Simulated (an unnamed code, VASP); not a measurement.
# InCo3SnS2: VASP beside the unnamed code, part 2 of 2

One calculation is typed for both programs; each brings its own data sets. How far apart do they land? The two relaxations start from unlike cells of this crystal (the structure described is the unnamed code's start), so only their ends are compared.

VASP 6.6.1 and the unnamed code.

So far: The structure; the unnamed code: relaxation of cell and atoms, PBEsol.

## (3) VASP: relaxation of cell and atoms, PBEsol

Level of this step: PBEsol, no spin polarisation; plane waves and PAW (In_d, Co, Sn_d, S) (VASP).

Its own start cell and the same functional, mesh and smearing now go to VASP, with its own data sets.

Lines of VASP's logs that name or quote its potential files are left out.

INCAR reads:

```
SYSTEM = InCo3SnS2
PREC = Accurate
ENCUT = 600
EDIFF = 1E-07
NELM = 120
ISMEAR = 0
SIGMA = 0.01
LREAL = .FALSE.
ALGO = Normal
GGA = PS
NBANDS = 40
LASPH = .TRUE.
LORBIT = 11
LWAVE = .FALSE.
LCHARG = .FALSE.
ISIF = 3
IBRION = 2
NSW = 80
EDIFFG = -0.005
GGA_COMPAT = .FALSE.
NELMIN = 4
EFERMI = MIDGAP
KPAR = 2
```

POSCAR reads:

```
InCo3SnS2
1.0
    2.6082185563      1.5058554620      4.4658419216
   -2.6082185563      1.5058554620      4.4658419216
    0.0000000000     -3.0117118870      4.4658419152
In Co Sn S
1 3 1 2
Direct
    0.5000000000      0.5000000000      0.4999998369
    0.0000000000      0.5000000000      0.4999998369
    0.5000000000      0.5000000000      0.9999998369
    0.5000000000      0.0000000000      0.4999998369
    0.0000000000      0.0000000000      0.9999998369
    0.2202361182      0.2202361181      0.2202359550
    0.7797638819      0.7797638818      0.7797637188
```

KPOINTS reads:

```
Automatic mesh
0
Gamma
9 9 9
0 0 0
```

The projector-augmented-wave data sets are In_d, Co, Sn_d and S (PBE family, release 64).

Launch:

```sh
mpirun -np 2 vasp_std
```

Numbers of over 12 decimals in the logs are rounded to 6 here.

Output:

```text
[banner, memory and clock lines left out]
running    2 mpi-ranks, on    1 nodes
 distrk:  each k-point on    1 cores,    2 groups
 distr:  one band on    1 cores,    1 groups

 POSCAR found type information on POSCAR InCoSnS
 POSCAR found :  4 types and       7 ions
|                                                                             |
|               ----> ADVICE to this user running VASP <----                  |
|                                                                             |
|     You enforced a specific xc type in the INCAR file but a different       |
|     [... a line on the potential file left out ...]
|     I HOPE YOU KNOW WHAT YOU ARE DOING!                                     |
|                                                                             |

 LDA part: xc-table for (Slater+PW92), standard interpolation
 POSCAR, INCAR and KPOINTS ok, starting setup
 FFT: planning ... GRIDC
 FFT: planning ... GRID_SOFT
 FFT: planning ... GRID
 WAVECAR not read
 entering main loop
       N       E                     dE             d eps       ncg     rms          rms(c)
DAV:   1     0.684548753751E+03    0.68455E+03   -0.32727E+04  6832   0.252E+03
DAV:   2     0.584809077537E+02   -0.62607E+03   -0.60578E+03  6800   0.597E+02
DAV:   3    -0.392506414729E+02   -0.97732E+02   -0.93638E+02  7664   0.229E+02
DAV:   4    -0.459105606305E+02   -0.66599E+01   -0.65841E+01  8384   0.598E+01
DAV:   5    -0.461735024742E+02   -0.26294E+00   -0.26281E+00  9544   0.117E+01    0.236E+01
DAV:   6    -0.500166010305E+02   -0.38431E+01   -0.56512E+01  9120   0.864E+01    0.243E+01
DAV:   7    -0.424560352903E+02    0.75606E+01   -0.27815E+01  8480   0.760E+01    0.791E+00
DAV:   8    -0.425037887552E+02   -0.47753E-01   -0.38827E+00  8744   0.109E+01    0.303E+00
DAV:   9    -0.424228550897E+02    0.80934E-01   -0.31047E-01  9408   0.590E+00    0.168E+00
DAV:  10    -0.424202597191E+02    0.25954E-02   -0.44189E-02  8488   0.122E+00    0.133E+00
DAV:  11    -0.424155598171E+02    0.46999E-02   -0.81406E-03 10808   0.104E+00    0.625E-01
DAV:  12    -0.424144741508E+02    0.10857E-02   -0.39324E-03  9640   0.389E-01    0.174E-01
DAV:  13    -0.424144269814E+02    0.47169E-04   -0.88667E-04  8240   0.173E-01    0.949E-02
DAV:  14    -0.424144159302E+02    0.11051E-04   -0.16107E-04 10368   0.846E-02    0.451E-02
DAV:  15    -0.424144098368E+02    0.60934E-05   -0.31700E-05  9832   0.444E-02    0.366E-02
DAV:  16    -0.424144106762E+02   -0.83945E-06   -0.60978E-06  9408   0.170E-02    0.157E-02
DAV:  17    -0.424144106656E+02    0.10604E-07   -0.68843E-07  9520   0.652E-03
   1 F= -.42414411E+02 E0= -.42414411E+02  d E =-.424144E+02
 curvature:   0.00 expect dE= 0.000E+00 dE for cont linesearch  0.000E+00
 trial: gam= 0.00000 g(F)=  0.410E-06 g(S)=  0.197E-04 ort = 0.000E+00 (trialstep = 0.100E+01)
 search vector abs. value=  0.201E-04
 bond charge predicted
       N       E                     dE             d eps       ncg     rms          rms(c)
DAV:   1    -0.424147162205E+02   -0.30554E-03   -0.57013E-03  7688   0.991E-01    0.142E-01
DAV:   2    -0.424149388507E+02   -0.22263E-03   -0.40951E-03  8592   0.823E-01    0.172E-01
DAV:   3    -0.424144174816E+02    0.52137E-03   -0.19007E-03  8520   0.586E-01    0.387E-02
DAV:   4    -0.424144015072E+02    0.15974E-04   -0.16082E-04  8728   0.117E-01    0.197E-02
DAV:   5    -0.424143988211E+02    0.26862E-05   -0.11289E-05  9000   0.420E-02    0.878E-03
DAV:   6    -0.424143989728E+02   -0.15175E-06   -0.24603E-06  8408   0.110E-02    0.515E-03
DAV:   7    -0.424143993239E+02   -0.35112E-06   -0.84577E-07  9120   0.109E-02    0.147E-03
DAV:   8    -0.424143992831E+02    0.40838E-07   -0.12066E-07  4664   0.414E-03
   2 F= -.42414399E+02 E0= -.42414399E+02  d E =0.113825E-04
 trial-energy change:    0.000011  1 .order    0.000005   -0.000020    0.000029
 step:   0.2516(harm=  0.4066)  dis= 0.00003  next Energy=   -42.414413 (dE=-0.242E-05)
 bond charge predicted
       N       E                     dE             d eps       ncg     rms          rms(c)
DAV:   1    -0.424145901881E+02   -0.19086E-03   -0.32073E-03  7528   0.743E-01    0.106E-01
DAV:   2    -0.424147208793E+02   -0.13069E-03   -0.23319E-03  8544   0.621E-01    0.130E-01
DAV:   3    -0.424144243285E+02    0.29655E-03   -0.10768E-03  8448   0.440E-01    0.280E-02
DAV:   4    -0.424144143174E+02    0.10011E-04   -0.88024E-05  8648   0.867E-02    0.143E-02
DAV:   5    -0.424144118135E+02    0.25039E-05   -0.62022E-06  8904   0.309E-02    0.674E-03
DAV:   6    -0.424144110953E+02    0.71817E-06   -0.12491E-06  7872   0.775E-03    0.402E-03
DAV:   7    -0.424144105160E+02    0.57929E-06   -0.51076E-07  8056   0.885E-03    0.990E-04
DAV:   8    -0.424144105061E+02    0.99153E-08   -0.93531E-08  4280   0.357E-03
   3 F= -.42414411E+02 E0= -.42414411E+02  d E =0.159522E-06
 curvature:  -0.19 expect dE=-0.484E-06 dE for cont linesearch -0.896E-07
 trial: gam= 0.00000 g(F)=  0.136E-05 g(S)=  0.120E-05 ort =-0.308E-05 (trialstep = 0.850E+00)
 search vector abs. value=  0.255E-05
 reached required accuracy - stopping structural energy minimisation
```

From OUTCAR (step 3):

```text
ion  position               nearest neighbor table
   1  0.500  0.500  0.500-   2 2.69   4 2.69   4 2.69   2 2.69   3 2.69   3 2.69   7 3.10   6 3.10
                             7 3.10   6 3.10   6 3.10   7 3.10   5 3.75   5 3.75   5 3.75   5 3.75
   2  0.000  0.500  0.500-   7 2.14   6 2.14   4 2.61   4 2.61   3 2.61   5 2.61   3 2.61   5 2.61
                             1 2.69   1 2.69
   3  0.500  0.500  1.000-   7 2.14   6 2.14   5 2.61   5 2.61   4 2.61   2 2.61   2 2.61   4 2.61
                             1 2.69   1 2.69
   4  0.500  0.000  0.500-   6 2.14   7 2.14   2 2.61   2 2.61   3 2.61   3 2.61   5 2.61   5 2.61
                             1 2.69   1 2.69
   5  0.000  0.000  1.000-   3 2.61   3 2.61   2 2.61   2 2.61   4 2.61   4 2.61   6 2.95   7 2.95
                             1 3.75   1 3.75   1 3.75   1 3.75   1 3.75   1 3.75
   6  0.220  0.220  0.220-   3 2.14   4 2.14   2 2.14   5 2.95   1 3.10   1 3.10   1 3.10
   7  0.780  0.780  0.780-   3 2.14   2 2.14   4 2.14   5 2.95   1 3.10   1 3.10   1 3.10

  LATTYP: Found a trigonal (rhomboedric) cell.
 ALAT       =     5.3864783281
 COS(alpha) =     0.5310698713

 Subroutine GETGRP returns: Found 12 space group operations
 (whereof 12 operations were pure point group operations)

The static configuration has the point symmetry D_3d.

 Found     85 irreducible k-points:

   k-points           NKPTS =     85   k-points in BZ     NKDIM =     85   number of bands    NBANDS=     40

   dimension x,y,z NGX =    48 NGY =   48 NGZ =   48
   dimension x,y,z NGXF=    96 NGYF=   96 NGZF=   96

   ENCUT  =  600.0 eV  44.10 Ry    6.64 a.u.  10.76 10.76 10.76*2*pi/ulx,y,z

   NELECT =      66.0000    total number of electrons

 k-points in reciprocal lattice and weights: Automatic mesh
   0.00000000  0.00000000  0.00000000       0.001
   0.11111111 -0.00000000  0.00000000       0.008
   0.22222222  0.00000000  0.00000000       0.008
   0.33333333  0.00000000  0.00000000       0.008
   0.44444444  0.00000000  0.00000000       0.008
   0.11111111  0.11111111  0.00000000       0.008
   0.22222222  0.11111111  0.00000000       0.016
   0.33333333  0.11111111  0.00000000       0.016
   0.44444444  0.11111111  0.00000000       0.016
[...]
0.44444444  0.44444444  0.44444444       0.003
  -0.44444444  0.44444444  0.44444444       0.008

 average (electrostatic) potential at core
       1 -91.2085       2 -78.5050       3 -78.5050       4 -78.5050       5 -97.0665
       6 -82.8622       7 -82.8621

 E-fermi :   9.6268

 k-point     1 :       0.0000    0.0000    0.0000
  band No.  band energies     occupation
    ...
     29       8.4665      2.00000
     30       8.4665      2.00000
     31       8.8703      2.00000
     32       9.0010      2.00000
     33       9.0010      2.00000
     34       9.7661      0.00000
     35       9.9769      0.00000
     36       9.9769      0.00000
     37      10.3214      0.00000
     38      10.9915      0.00000
    ...

 k-point     2 :       0.1111   -0.0000    0.0000
  band No.  band energies     occupation
    ...
     29       8.5258      2.00000
     30       8.5860      2.00000
     31       8.8656      2.00000
     32       9.0340      2.00000
     33       9.0430      2.00000
     34       9.8041      0.00000
     35      10.0224      0.00000
     36      10.0497      0.00000
     37      10.6342      0.00000
     38      11.1110      0.00000
    ...

 k-point     3 :       0.2222    0.0000    0.0000
  band No.  band energies     occupation
    ...
     29       8.6199      2.00000
     30       8.7638      2.00000
     31       8.8412      2.00000
     32       9.0602      2.00000
     33       9.1653      2.00000
     34       9.9522      0.00000
     35      10.0365      0.00000
     36      10.3085      0.00000
     37      11.3223      0.00000
     38      11.6529      0.00000
    ...

  Total        0.0092660      0.0092660      0.0013203      0.0000000     -0.0000000     -0.0000000
  in kB        0.1410877      0.1410877      0.0201033      0.0000000     -0.0000000     -0.0000000
  external PRESSURE =       0.1007595 kB  Pullay stress =       0.0000000 kB

  energy-cutoff  :      600.00
  volume of cell :      105.22
      direct lattice vectors                 reciprocal lattice vectors
     2.608094884  1.505784060  4.465556548     0.191710817  0.110684284  0.074645426
    -2.608094884  1.505784060  4.465556548    -0.191710817  0.110684284  0.074645426
     0.000000000 -3.011569083  4.465556542     0.000000000 -0.221368569  0.074645402

 POSITION                                       TOTAL-FORCE (eV/Angst)
 -----------------------------------------------------------------------------------
      0.00000      0.00000      6.69833        -0.000000      0.000000      0.000000
     -1.30405     -0.75289      4.46556        -0.000000      0.000000      0.000000
      0.00000     -1.50578      8.93111        -0.000000      0.000000      0.000000
      1.30405     -0.75289      4.46556        -0.000000      0.000000      0.000000
     -0.00000     -3.01157      4.46556        -0.000000      0.000000      0.000000
      0.00000      0.00000      2.95040        -0.000000      0.000000     -0.003753
      0.00000     -0.00000     10.44626         0.000000     -0.000000      0.003753
 -----------------------------------------------------------------------------------
    total drift:                               -0.000000     -0.000784      0.001138

  FREE ENERGIE OF THE ION-ELECTRON SYSTEM (eV)
  ---------------------------------------------------
  free  energy   TOTEN  =       -42.4144105061 eV

  energy  without entropy=      -42.4144105061  energy(sigma->0) =      -42.41441051

 reached required accuracy - stopping structural energy minimisation

 total charge
# of ion       s       p       d       tot
------------------------------------------
    1        0.875   0.637   9.902  11.414
    2        0.428   0.581   7.512   8.521
    3        0.428   0.581   7.512   8.521
    4        0.428   0.581   7.512   8.521
    5        1.172   1.098  10.060  12.330
    6        1.338   2.341   0.000   3.679
    7        1.338   2.341   0.000   3.679
--------------------------------------------------
tot          6.007   8.161  42.498  56.666

[... 3 further parts left out ...]
```

This run has no spin polarisation, so a moment on Co, if there is one, isn't seen.

## (4) Side by side

Known differences besides the potentials themselves: the data sets hold 90 valence electrons in the unnamed code (on its default PAW (the set named soft_2) files) and 66 in VASP; the cutoff is 420 eV in the unnamed code and 600 eV in VASP; the unnamed code makes its cores anew for this functional, VASP keeps those of its PBE data sets; the unnamed code adds a Pulay correction to the stress that steers its cell, VASP none. Total energies have different zeros and are not compared.

Both answers:

| quantity | unnamed code | VASP | difference |
| --- | --- | --- | --- |
| volume (Å³) | 105.23 | 105.22 | +0.00 % |
| edge a after relaxation, in the typed setting (Å) | 5.385 | 5.386 | -0.03 % |

## (5) Outcome

```
difference in edge a after relaxation, in the typed setting (relaxation of cell and atoms, PBEsol) : -0.030 %
```

The difference in edge a after relaxation, in the typed setting is -0.030 % (relaxation of cell and atoms, PBEsol), within the 1.2 % picked in this series as the mark of a large difference, as far as the stopping tolerances let one tell. The data sets hold unlike numbers of valence electrons (90 in the unnamed code and 66 in VASP), so part of the differences may come from the potentials. 1 further pair of this series is not shown here. How closely two codes agree says nothing of how well the functional describes the real material.

[Lines on the potential files, build, host, timing and source positions are cut from VASP's logs without a mark.]

[Logs are printed without paths, hosts, clocks, repeated set-up lines and the standing remarks that a program may print on its own settings, such as how far it seeks lower states.]

[Hosts, paths, dates, database ids (printed as entryN), source tags and the programs' standing remarks are cut or masked in the printed files.]

[VASP runs that did not converge can be left out without a line of their own.]
